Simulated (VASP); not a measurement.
# CsPbBr3 (P4/mmm) in VASP: further runs, part 2 of 2

VASP 6.6.1. Earlier steps stand in the parts before.

### 3 Single point, HSE06 (uniaxial z strain +1.5%)

Input file POSCAR:

```
CsPbBr3
1.0
    5.8700000000      0.0000000000      0.0000000000
    0.0000000000      5.8700000000      0.0000000000
    0.0000000000      0.0000000000      5.9580500000
Cs Pb Br
1 1 3
Direct
    0.0000000000      0.0000000000      0.0000000000
    0.5000000000      0.5000000000      0.5000000000
    0.0000000000      0.5000000000      0.5000000000
    0.5000000000      0.0000000000      0.5000000000
    0.5000000000      0.5000000000      0.0000000000
```

Input file INCAR.step1:

```
SYSTEM = CsPbBr3
PREC     = Accurate       ! precision mode
ENCUT    = 520            ! plane-wave cutoff, eV
EDIFF    = 1E-5           ! SCF threshold, eV
ISMEAR   = 0              ! smearing method
SIGMA    = 0.01           ! smearing width, eV
LREAL    = .False.        ! projectors in reciprocal space
LASPH    = .True.         ! aspherical terms in the spheres
NELM     = 80             ! most SCF steps
ALGO     = Normal         ! electronic algorithm
ISIF     = 2              ! what is computed and relaxed
LWAVE    = .True.         ! write WAVECAR
NBANDS   = 30             ! bands
GGA      = PE             ! functional
LUSENCCL = .False.
```

Input file INCAR.step2:

```
SYSTEM = CsPbBr3
PREC     = Accurate       ! precision mode
ENCUT    = 520            ! plane-wave cutoff, eV
EDIFF    = 1E-7           ! SCF threshold, eV
ISMEAR   = 0              ! smearing method
SIGMA    = 0.01           ! smearing width, eV
LREAL    = .False.        ! projectors in reciprocal space
LASPH    = .True.         ! aspherical terms in the spheres
NELM     = 80             ! most SCF steps
ALGO     = Normal         ! electronic algorithm
ISIF     = 2              ! what is computed and relaxed
LWAVE    = .False.        ! write WAVECAR
LCHARG   = .True.         ! write CHGCAR
GGA      = PE             ! functional
LHFCALC  = .True.         ! exact exchange
HFSCREEN = 0.2079         ! screening, 1/A
PRECFOCK = Fast         
LELF     = .True.         ! ELF
LVHAR    = .True.       
NBANDS   = 30             ! bands
ISTART   = 1            
LUSENCCL = .False.
```

Input file KPOINTS:

```
regular mesh
0
Gamma
  2 2 2
  0 0 0
```

Potentials or basis: VASP PAW PBE potentials, release 64 (Cs_sv, Pb_d, Br).

Command:

```sh
$ cat potpaw_PBE.64/Cs_sv/POTCAR potpaw_PBE.64/Pb_d/POTCAR potpaw_PBE.64/Br/POTCAR > POTCAR
$ cp INCAR.step1 INCAR
$ mpirun -np 1 vasp_std > vasp.out
$ cp INCAR.step2 INCAR
$ mpirun -np 1 vasp_std > vasp.out
```

OUTCAR:

```text
SYSTEM = CsPbBr3
   PREC = Accurate
   ENCUT = 520
   EDIFF = 1E-7
   ISMEAR = 0
   LREAL = .False.
   LASPH = .True.
   NELM = 80
   ISIF = 2
   GGA = PE
   LHFCALC = .True.
   HFSCREEN = 0.2079
   PRECFOCK = Fast
   ISTART = 1

 ion  position               nearest neighbor table
   1  0.000  0.000  0.000-
   2  0.500  0.500  0.500-   3 2.94   4 2.94   4 2.94   3 2.94   5 2.98   5 2.98
   3  0.000  0.500  0.500-   2 2.94   2 2.94
   4  0.500  0.000  0.500-   2 2.94   2 2.94
   5  0.500  0.500  0.000-   2 2.98   2 2.98

  LATTYP: Found a simple tetragonal cell.
 ALAT       =     5.8700000000
 C/A-ratio  =     1.0150000000

  Lattice vectors:

 A1 = (   5.8700000000,   0.0000000000,   0.0000000000)
 A2 = (   0.0000000000,   5.8700000000,   0.0000000000)
 A3 = (   0.0000000000,   0.0000000000,   5.9580500000)

Analysis of symmetry for initial positions (statically):
=====================================================================
 Subroutine PRICEL returns:
[... 164 lines left out ...]

  energy without entropy =      -18.24637384  energy(sigma->0) =      -18.24637384

 E-fermi :   0.7786     XC(G=0):  -6.3500

 val. band max:        0.6602626564   @ k =   0.5000   0.5000   0.5000
 cond. band min:       2.8597867724   @ k =   0.5000   0.5000   0.5000
 fundamental gap:      2.1995241160
 Fermi energy:         0.7786236431

 k-point     1 :       0.0000    0.0000    0.0000
  band No.  band energies     occupation
      1     -22.3892      2.00000
      2     -17.9784      2.00000
      3     -17.9600      2.00000
      4     -17.8130      2.00000
      5     -17.8130      2.00000
      6     -17.8107      2.00000
[... 187 lines left out ...]
     29       6.8198      0.00000
     30       8.0447      0.00000

------------------------ aborting loop because EDIFF is reached ----------------------------------------

  FORCE on cell =-STRESS in cart. coord.  units (eV):
  Direction    XX          YY          ZZ          XY          YZ          ZX
  --------------------------------------------------------------------------------------
  -------------------------------------------------------------------------------------
  Total        2.7886508      2.7886508      1.7936425      0.0000000     -0.0000000      0.0000000
  in kB       21.7632809     21.7632809     13.9980039      0.0000000     -0.0000000      0.0000000
  external PRESSURE =      19.1748552 kB  Pullay stress =       0.0000000 kB

 VOLUME and BASIS-vectors are now :
 -----------------------------------------------------------------------------
  energy-cutoff  :      520.00
  volume of cell :      205.30
      direct lattice vectors                 reciprocal lattice vectors
     5.870000000  0.000000000  0.000000000     0.170357751  0.000000000  0.000000000
     0.000000000  5.870000000  0.000000000     0.000000000  0.170357751  0.000000000
     0.000000000  0.000000000  5.958050000     0.000000000  0.000000000  0.167840149

 POSITION                                       TOTAL-FORCE (eV/Angst)
 -----------------------------------------------------------------------------------
      0.00000      0.00000      0.00000         0.000000      0.000000      0.000000
      2.93500      2.93500      2.97903         0.000000      0.000000      0.000000
      0.00000      2.93500      2.97903         0.000000      0.000000      0.000000
      2.93500      0.00000      2.97903         0.000000      0.000000      0.000000
      2.93500      2.93500      0.00000         0.000000      0.000000      0.000000
 -----------------------------------------------------------------------------------
    total drift:                               -0.000001     -0.000000     -0.000002

  FREE ENERGIE OF THE ION-ELECTRON SYSTEM (eV)
  ---------------------------------------------------
  free  energy   TOTEN  =       -18.2463738367 eV

  energy  without entropy=      -18.2463738367  energy(sigma->0) =      -18.24637384
```

OUTCAR.step1:

```text
SYSTEM = CsPbBr3
   PREC = Accurate
   ENCUT = 520
   EDIFF = 1E-5
   ISMEAR = 0
   LREAL = .False.
   LASPH = .True.
   NELM = 80
[... 410 lines left out ...]
      0.00000      2.93500      2.97903         0.000000      0.000000      0.000000
      2.93500      0.00000      2.97903         0.000000      0.000000      0.000000
      2.93500      2.93500      0.00000         0.000000      0.000000      0.000000
 -----------------------------------------------------------------------------------
    total drift:                                0.000000     -0.000000     -0.000000

  FREE ENERGIE OF THE ION-ELECTRON SYSTEM (eV)
  ---------------------------------------------------
  free  energy   TOTEN  =       -15.1940364902 eV

  energy  without entropy=      -15.1940364902  energy(sigma->0) =      -15.19403649
```

Wall time 3.4 min (1 × NVIDIA H100 80GB with 1 thread of AMD EPYC 7R13 (Zen 3), shared host); peak memory 1.4 GiB.

Results:

```
Free energy            : -18.2464 eV
Pressure               : 1.9 GPa
Band gap on the k mesh : 2.20 eV
```

Caveat: the k points lie up to 0.54 Å⁻¹ apart; the cell differs from its parent crystal (uniaxial z strain +1.5%); the PAW data sets were made with another functional, which shifts forces and pressure a little; spin-orbit coupling is left out, which moves the levels of the heavy elements.
